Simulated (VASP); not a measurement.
## Mo: structure and properties in VASP

How well does r2SCAN + rVV10 reproduce what experiment finds for Mo? The cell is relaxed first, and properties follow on it. The steps: relaxing cell and atoms (r2SCAN + rVV10), single point with fields (r2SCAN + rVV10), bands along the symmetry lines (r2SCAN + rVV10), total and projected DOS (r2SCAN + rVV10) and band structure (r2SCAN + rVV10 + SOC). Left out of this account: 1 further run (core levels: core levels are not valid at this level). The start is a cell from a database of measured crystal structures.

Main program and level: VASP 6.6.1; r2SCAN with rVV10; plane waves and PAW (Mo_sv), in the first sound run; inputs show where later runs differ.

The experiments to compare with:

For Mo, body-centred cubic (bulk Mo, literature value), “Anisotropic Resistivity Size Effect in Epitaxial Mo(001) and Mo(011) Layers” (2023, pmc:10052566) quotes earlier work: lattice constant a (cubic lattice constant, literature experiment) 3.147 Å [literature experimental value used as input for the DFT calculation; temperature not …].

Report form: the programs' logs are mostly left out.

### 1. Starting point

Before any relaxation, the start is as follows. It takes space group Im-3m (No. 229, cubic). The conventional cell has a = 3.147 Å, b = 3.147 Å, c = 3.147 Å, α = 90.00°, β = 90.00°, γ = 90.00°. Mo has 8 Mo at 2.73 Å nearest.

Structure file:

```cif
data_structure
_symmetry_space_group_name_H-M 'P 1'
_symmetry_Int_Tables_number 1
_cell_length_a 2.7252
_cell_length_b 2.7252
_cell_length_c 2.7252
_cell_angle_alpha 109.471
_cell_angle_beta 109.471
_cell_angle_gamma 109.471
_cell_volume 15.58
loop_
_atom_site_label
_atom_site_type_symbol
_atom_site_fract_x
_atom_site_fract_y
_atom_site_fract_z
_atom_site_occupancy
Mo1 Mo 0.00000 0.00000 0.00000 1
```

### 2. Relaxing cell and atoms (r2SCAN + rVV10)

The start need not lie at this functional's minimum. ISIF = 3 frees volume, shape and positions, and EDIFFG sets the threshold on forces and stress at which the search stops. r2SCAN adds the kinetic-energy density, costs more than a GGA and is run with LASPH. LUSE_VDW switches on a nonlocal correlation term for dispersion.

Input file INCAR:

```
SYSTEM = Mo
PREC = Accurate
ENCUT = 400
EDIFF = 1E-06
NELM = 100
ISMEAR = 1
SIGMA = 0.2
LREAL = .FALSE.
ALGO = Normal
METAGGA = R2SCAN
LUSE_VDW = .TRUE.
IVDW_NL = 2
BPARAM = 11.95
CPARAM = 0.0093
LASPH = .TRUE.
NBANDS = 13
LORBIT = 11
LWAVE = .FALSE.
LCHARG = .FALSE.
KPAR = 2
IBRION = 2
NSW = 60
ISIF = 3
EDIFFG = -0.01
```

Input file POSCAR:

```
Mo
1.0
   -1.5734150000      1.5734150000      1.5734150000
    1.5734150000     -1.5734150000      1.5734150000
    1.5734150000      1.5734150000     -1.5734150000
Mo
1
Direct
    0.0000000000      0.0000000000      0.0000000000
```

Input file KPOINTS:

```
Automatic mesh
0
Gamma
10 10 10
0 0 0
```

The projector-augmented-wave data sets are Mo_sv (PBE family, release 64).

Started as:

```
> mpirun -np 2 vasp_std
```

Elapsed: 27 s, on 2 MPI ranks of AMD EPYC 9R45, shared host; peak memory 0.27 GiB.

The k-mesh is coarse for a metal. The PAW data sets were made with PBE, which is usual practice but a small mismatch for other functionals. The run keeps the 48 symmetry operations of its start, so it cannot find a distortion of lower symmetry.

Little changed from the start: no atom moved by 0.005 Å and no cell edge by 0.1 %.

Numbers from this step:

| Property | Result |
| --- | --- |
| electrons | 14 |
| bands | 13 |
| irreducible k-points | 47 |
| symmetry operations | 48 |
| free energy (TOTEN) | -25.83 eV |
| energy at zero smearing | -25.83 eV |
| Fermi energy | 12.76 eV |
| pressure | 0.006857 GPa |
| metallic | yes |
| SCF cycles over all ionic steps | 23 |

It ends with forces that vanish by symmetry and a pressure of 0.01 GPa. The volume lies -0.2 % from that of the database's start, which holds the thermal and zero-point expansion of its experiment.

### 3. Single point with fields (r2SCAN + rVV10)

A single point on the relaxed cell gives a clean self-consistent state, with density, ELF and potential written out.

INCAR: that of step 2 with these lines changed.

```diff
@@ -18,7 +18,5 @@
 LWAVE = .FALSE.
-LCHARG = .FALSE.
-KPAR = 2
-IBRION = 2
-NSW = 60
-ISIF = 3
-EDIFFG = -0.01
+LCHARG = .TRUE.
+ISIF = 2
+LELF = .TRUE.
+LVHAR = .TRUE.
```

Input file POSCAR:

```
Mo
1.0
   -1.5724553579      1.5724553579      1.5724553579
    1.5724553579     -1.5724553579      1.5724553579
    1.5724553579      1.5724553579     -1.5724553579
Mo
1
Direct
    0.0000000000      0.0000000000      0.0000000000
```

KPOINTS is that of step 2.

Started as:

```
> mpirun -np 2 vasp_std
```

The job ended after 11 s (2 MPI ranks; peak memory 0.22 GiB).

Numbers from this step:

* SCF cycles: 12
* bands: 14
* pressure: -0.003751 GPa

Valence electrons inside each PAW sphere by angular momentum. Sphere charges, by row:

| atom | s (e) | p (e) | d (e) | tot (e) |
| --- | --- | --- | --- | --- |
| Mo1 | 2.377 | 6.213 | 3.893 | 12.48 |

Valence density in the ac plane of the conventional cell at fractional y = 0.000, with atoms of Mo within 0.2 Å of it. It is the smooth field of the valence electrons, not physical close to the nuclei.

Values in e/Å³, 13 rows by 14 columns, each cell a mean:
```
7.1 6.6 4.5 2.1 0.8 0.3 0.3 0.3 0.3 0.4 1.0 2.7 5.3 6.8
5.5 4.9 3.1 1.5 0.6 0.3 0.3 0.3 0.3 0.4 0.8 1.9 3.8 5.1
2.5 2.2 1.4 0.7 0.4 0.3 0.3 0.3 0.3 0.3 0.5 0.9 1.6 2.3
0.9 0.8 0.6 0.4 0.3 0.3 0.3 0.3 0.3 0.3 0.3 0.5 0.7 0.8
0.3 0.3 0.3 0.3 0.3 0.3 0.3 0.3 0.3 0.3 0.3 0.3 0.3 0.3
0.3 0.3 0.3 0.3 0.3 0.3 0.3 0.3 0.3 0.3 0.3 0.3 0.3 0.3
0.3 0.3 0.3 0.3 0.3 0.3 0.3 0.3 0.3 0.3 0.3 0.3 0.3 0.3
0.3 0.3 0.3 0.3 0.3 0.3 0.3 0.3 0.3 0.3 0.3 0.3 0.3 0.3
0.6 0.5 0.4 0.4 0.3 0.3 0.3 0.3 0.3 0.3 0.3 0.4 0.5 0.5
1.9 1.6 1.1 0.6 0.4 0.3 0.3 0.3 0.3 0.3 0.4 0.7 1.2 1.7
4.3 3.8 2.4 1.1 0.5 0.3 0.3 0.3 0.3 0.4 0.6 1.4 2.9 4.0
6.8 6.2 4.2 1.9 0.7 0.3 0.3 0.3 0.3 0.4 1.0 2.5 5.0 6.4
7.4 7.0 4.9 2.3 0.8 0.3 0.3 0.3 0.3 0.4 1.1 3.0 5.8 7.2
```
Columns run along a (3.1 Å), rows up along c (3.1 Å), edges of the conventional cell, whose origin can differ from the input's. Atoms in or near the plane, at fractional coordinates: Mo at (0.00, 0.00).

Electrostatic potential energy in the ac plane of the conventional cell at fractional y = 0.000, with atoms of Mo within 0.2 Å of it. With pseudopotentials it is smooth inside the atoms' cores, unlike the true potential.

Ten even steps from '0' (-67 eV) to '9' (1 eV), each cell a mean:
```
00136999985300
01247999996421
33578999998643
66789999999876
99999999999999
99999999999999
99999999999999
99999999999999
77899999999987
44679999998754
12358999997521
00146999986310
00136999985200
```
Columns run along a (3.1 Å; values clipped at the 3rd and 97th percentile), rows up along c (3.1 Å), edges of the conventional cell, whose origin can differ from the input's. Atoms in or near the plane, at fractional coordinates: Mo at (0.00, 0.00).

ELF in the ac plane of the conventional cell at fractional y = 0.000, with atoms of Mo within 0.2 Å of it. It is the smooth field of the valence electrons, not physical close to the nuclei.

Ten even steps from '0' (0.17) to '9' (0.70), each cell a mean:
```
68972023103897
99951134202799
77531245421367
22112455532112
00134444444210
22455443455432
33455443455543
01234444444321
00013455542100
65421355422345
99841145312699
79962023203898
37972013103895
```
Columns run along a (3.1 Å), rows up along c (3.1 Å), edges of the conventional cell, whose origin can differ from the input's. Atoms in or near the plane, at fractional coordinates: Mo at (0.00, 0.00).

In this run the pressure is 0.00 GPa, small enough to go on.

### 4. Bands along the symmetry lines (r2SCAN + rVV10)

The mesh alone shows little of the dispersion and can miss band extrema, so KPOINTS_OPT adds a path through the symmetry points after the self-consistent cycle.

INCAR: that of step 3 with these lines changed.

```diff
@@ -15,8 +15,6 @@
 LASPH = .TRUE.
-NBANDS = 13
+NBANDS = 18
 LORBIT = 11
 LWAVE = .FALSE.
-LCHARG = .TRUE.
-ISIF = 2
-LELF = .TRUE.
-LVHAR = .TRUE.
+LCHARG = .FALSE.
+KPAR = 2
```

POSCAR is that of step 3.

KPOINTS is that of step 3.

Input file KPOINTS_OPT:

```
Line mode
16
Line-mode
Reciprocal
  0.00000000   0.00000000   0.00000000 GAMMA
  0.50000000  -0.50000000   0.50000000 H

  0.50000000  -0.50000000   0.50000000 H
  0.00000000   0.00000000   0.50000000 N

  0.00000000   0.00000000   0.50000000 N
  0.00000000   0.00000000   0.00000000 GAMMA

  0.00000000   0.00000000   0.00000000 GAMMA
  0.25000000   0.25000000   0.25000000 P

  0.25000000   0.25000000   0.25000000 P
  0.50000000  -0.50000000   0.50000000 H

  0.25000000   0.25000000   0.25000000 P
  0.00000000   0.00000000   0.50000000 N
```

Started as:

```
> mpirun -np 2 vasp_std
```

Run time: 24 s. Hardware: 2 MPI ranks; peak memory 0.27 GiB.

Spin-orbit coupling is off here; it would split degenerate levels.

This step gave:

```yaml
bands: 18
pressure: -0.004021 GPa
```

Electronic bands along the path, in eV, zero at the Fermi level; # counts the bands kept:

| point | #1 | #2 | #3 | #4 | #5 | #6 |
| --- | --- | --- | --- | --- | --- | --- |
| Γ | -7.83 | -1.55 | -1.55 | -1.55 | 1.80 | 1.80 |
| 0.53 of the way | -3.98 | -3.23 | -0.58 | -0.58 | 1.08 | 3.85 |
| H | -5.83 | -5.83 | 4.07 | 4.07 | 4.07 | 9.38 |
| 0.47 of the way | -4.76 | -3.88 | -0.60 | 0.38 | 4.41 | 8.06 |
| N | -5.76 | -3.73 | 1.46 | 1.78 | 2.49 | 4.86 |
| 0.47 of the way | -5.61 | -2.88 | -1.70 | 1.24 | 1.31 | 1.99 |
| Γ | -7.83 | -1.55 | -1.55 | -1.55 | 1.80 | 1.80 |
| 0.47 of the way | -4.90 | -2.95 | -2.95 | 1.73 | 1.73 | 2.67 |
| P | -2.94 | -2.94 | -2.94 | 2.63 | 2.63 | 10.19 |
| 0.53 of the way | -3.63 | -3.63 | -2.81 | 2.39 | 2.39 | 10.92 |
| H | -5.83 | -5.83 | 4.07 | 4.07 | 4.07 | 9.38 |
| jump to P | -2.94 | -2.94 | -2.94 | 2.63 | 2.63 | 10.19 |
| 0.47 of the way | -4.35 | -3.69 | -1.00 | 2.20 | 2.56 | 8.17 |
| N | -5.76 | -3.73 | 1.46 | 1.78 | 2.49 | 4.86 |

There is no gap at this level.

### 5. Total and projected DOS (r2SCAN + rVV10)

A density of states needs more k-points than a total energy; ISMEAR = -5 takes tetrahedra, and LORBIT projects the states on the PAW spheres. The mesh is finer than in the run before.

INCAR: that of step 4 with these lines changed.

```diff
@@ -5,3 +5,3 @@
 NELM = 100
-ISMEAR = 1
+ISMEAR = -5
 SIGMA = 0.2
@@ -20 +20,2 @@
 KPAR = 2
+NEDOS = 2001
```

POSCAR is that of step 4.

Input file KPOINTS:

```
Automatic mesh
0
Gamma
15 15 15
0 0 0
```

Started as:

```
> mpirun -np 2 vasp_std
```

The job ended after 30 s (2 MPI ranks; peak memory 0.32 GiB; 58 s of CPU time).

With tetrahedra the forces and stress of a metal are not exact derivatives of the energy.

Numbers from this step:

- irreducible k-points: 120
- free energy (TOTEN): -25.86 eV
- Fermi energy: 12.65 eV
- pressure: 0.7355 GPa
- DOS at the Fermi level: 0.5149 states/eV/cell

The density of states has structure finer than the step of the table below, so its rows give means over 1 eV, whole bins alone (the curve runs from -12.0 to 7.87 eV). Peaks (eV: height): total -4.2: 1.55, -3.2: 2.16, -1.8: 2.37, 2.7: 2.97; Mo d -4.2: 0.972, -3.2: 1.64, -1.8: 1.58, 2.7: 2.72; Mo p -4.1: 0.0559, -3.2: 0.0844, -1.8: 0.176; Mo s -5.2: 0.178, -1.8: 0.0646, 2.7: 0.0334.

States under -12.0 eV and over 7.9 eV are left out. The density of states by energy, zero at the Fermi level; means over each step; values in states/eV/cell:

| energy (eV) | total | Mo d | Mo p | Mo s |
| --- | --- | --- | --- | --- |
| -9 | 0 | 0 | 0 | 0 |
| -8 | 0.00209 | 0 | 1.4e-5 | 0.00112 |
| -7 | 0.0511 | 6.7e-4 | 0.00146 | 0.0259 |
| -6 | 0.152 | 0.0306 | 0.00647 | 0.0555 |
| -5 | 1.04 | 0.548 | 0.0323 | 0.158 |
| -4 | 1.08 | 0.696 | 0.0419 | 0.0745 |
| -3 | 1.47 | 1.13 | 0.0529 | 0.0106 |
| -2 | 1.38 | 0.946 | 0.0947 | 0.0345 |
| -1 | 0.583 | 0.354 | 0.0592 | 0.0164 |
| 0 | 0.585 | 0.428 | 0.0364 | 0.00798 |
| 1 | 1.11 | 0.931 | 0.0246 | 0.0105 |
| 2 | 1.34 | 1.21 | 0.0145 | 0.00897 |
| 3 | 1.34 | 1.19 | 0.0294 | 0.0236 |
| 4 | 0.570 | 0.472 | 0.0256 | 0.0188 |
| 5 | 0.290 | 0.199 | 0.0294 | 0.0172 |
| 6 | 0.269 | 0.157 | 0.0405 | 0.0165 |
| 7 | 0.250 | 0.129 | 0.0473 | 0.0147 |

The finer mesh and the other smearing move the Fermi level by -0.11 eV from the 10×10×10 run, one measure of the sampling error in the zero of the bands above. Of the states within 0.3 eV of the Fermi level, the largest shares in the PAW spheres are Mo d 72 % and Mo p 7 %. The rest lies in smaller channels or between the spheres.

### 6. Band structure (r2SCAN + rVV10 + SOC)

This step: r2SCAN with rVV10, spin-orbit coupling; plane waves and PAW (Mo_sv) (VASP 6.6.1).

The mesh alone shows little of the dispersion and can miss band extrema, so KPOINTS_OPT adds a path through the symmetry points after the self-consistent cycle. Spin-orbit coupling needs spinors and the noncollinear program, where each band holds one electron.

INCAR: that of step 5 with these lines changed.

```diff
@@ -5,3 +5,3 @@
 NELM = 100
-ISMEAR = -5
+ISMEAR = 1
 SIGMA = 0.2
@@ -15,3 +15,8 @@
 LASPH = .TRUE.
-NBANDS = 18
+LNONCOLLINEAR = .TRUE.
+MAGMOM = 0 0 0
+NBANDS = 26
+GGA_COMPAT = .FALSE.
+LSORBIT = .TRUE.
+LMAXMIX = 4
 LORBIT = 11
@@ -20,2 +25 @@
 KPAR = 2
-NEDOS = 2001
```

POSCAR is that of step 5.

Input file KPOINTS:

```
Automatic mesh
0
Gamma
8 8 8
0 0 0
```

KPOINTS_OPT is that of step 4.

Started as:

```
> mpirun -np 2 vasp_ncl
```

It took 76 s on 2 MPI ranks; peak memory 0.36 GiB.

This step gave:

| Property | Result |
| --- | --- |
| SCF cycles | 13 |
| bands | 26 |
| irreducible k-points | 29 |
| free energy (TOTEN) | -25.93 eV |
| Fermi energy | 12.51 eV |
| pressure | 1.440 GPa |

On-site spin-orbit energy by atom:

| atom | on-site spin-orbit energy (eV) |
| --- | --- |
| Mo1 | -0.199 |

The electronic bands at the labelled points (eV, zero at the Fermi level; # counts the bands kept):

| point | #3 | #4 | #5 | #6 | #7 | #8 | #9 | #10 |
| --- | --- | --- | --- | --- | --- | --- | --- | --- |
| Γ | -1.38 | -1.38 | -1.38 | -1.38 | -1.24 | -1.24 | 2.03 | 2.03 |
| 0.53 of the way | -3.00 | -3.00 | -0.43 | -0.43 | -0.28 | -0.28 | 1.31 | 1.31 |
| H | -5.59 | -5.59 | 4.21 | 4.21 | 4.21 | 4.21 | 4.41 | 4.41 |
| 0.47 of the way | -3.65 | -3.65 | -0.39 | -0.39 | 0.61 | 0.61 | 4.62 | 4.62 |
| N | -3.51 | -3.51 | 1.70 | 1.70 | 2.00 | 2.00 | 2.72 | 2.72 |
| 0.47 of the way | -2.65 | -2.65 | -1.47 | -1.47 | 1.45 | 1.45 | 1.55 | 1.55 |
| Γ | -1.38 | -1.38 | -1.38 | -1.38 | -1.24 | -1.24 | 2.03 | 2.03 |
| 0.47 of the way | -2.74 | -2.74 | -2.72 | -2.72 | 1.90 | 1.90 | 2.01 | 2.01 |
| P | -2.67 | -2.67 | -2.67 | -2.67 | 2.85 | 2.85 | 2.85 | 2.85 |
| 0.53 of the way | -3.38 | -3.38 | -2.58 | -2.58 | 2.57 | 2.57 | 2.65 | 2.65 |
| H | -5.59 | -5.59 | 4.21 | 4.21 | 4.21 | 4.21 | 4.41 | 4.41 |
| jump to P | -2.67 | -2.67 | -2.67 | -2.67 | 2.85 | 2.85 | 2.85 | 2.85 |
| 0.47 of the way | -3.47 | -3.47 | -0.77 | -0.77 | 2.42 | 2.42 | 2.79 | 2.79 |
| N | -3.51 | -3.51 | 1.70 | 1.70 | 2.00 | 2.00 | 2.72 | 2.72 |

At these settings, which differ from those of the relaxation, the cell is under a pressure of 1.4 GPa. Part of this is the spin-orbit coupling, so a relaxation with it would give a larger cell.

### 7. What came out

| Quantity | Value |
| --- | --- |
| relaxed volume | 15.55 Å³/atom |
| relaxed conventional cell a, b, c | 3.145, 3.145, 3.145 Å |
| space group after relaxing, within 0.02 Å | Im-3m (No. 229) |
| band gap | none, a metal |
| DOS at the Fermi level | 0.515 states/eV/cell |
| band gap (r2SCAN + rVV10 + SOC) | none, a metal |

What this shows: With r2SCAN + rVV10, Mo relaxes to 15.55 Å³/atom in space group Im-3m (held by the symmetry of the run) and comes out as a metal. Against the listed cell the volume lies -0.2 %. Bands along the symmetry lines (r2SCAN + rVV10): Of the bands kept, 3 cross the Fermi level on this path. Band structure (r2SCAN + rVV10 + SOC): Of the bands kept, 6 cross the Fermi level on this path (spinor bands, one electron each). The k-sampling is coarse for a metal, so the Fermi level, pressures and the shape of the cell carry errors. No search among competing phases was made. All values are for a static lattice at zero temperature.

Comparison with the measured values:

| quantity | measured | r2SCAN with rVV10 |
| --- | --- | --- |
| lattice constant a (Å) | 3.147 | 3.145 (-0.1 %) |

Measured values from pmc:10052566 (2023).

How well it matches: The lattice constant a is off by -0.1 %: good agreement. The grades are ours: good and fair within 0.7 and 1.5 % for the lattice constant a. For lattice constants the calculation has a static lattice, without zero-point motion or thermal expansion.

[Lines on the potential files, build, host, timing and source positions are cut from VASP's logs without a mark.]

[Logs are printed without paths, hosts, clocks, repeated set-up lines and the standing remarks that a program may print on its own settings, such as how far it seeks lower states.]

[Hosts, paths, dates, database ids (printed as entryN), source tags and the programs' standing remarks are cut or masked in the printed files.]

[A measured line is paired with the nearest computed mode of its activity, which favours agreement.]

[In band tables of VASP the shares of atoms and orbitals are scaled to a sum of 1 inside the atoms' spheres.]
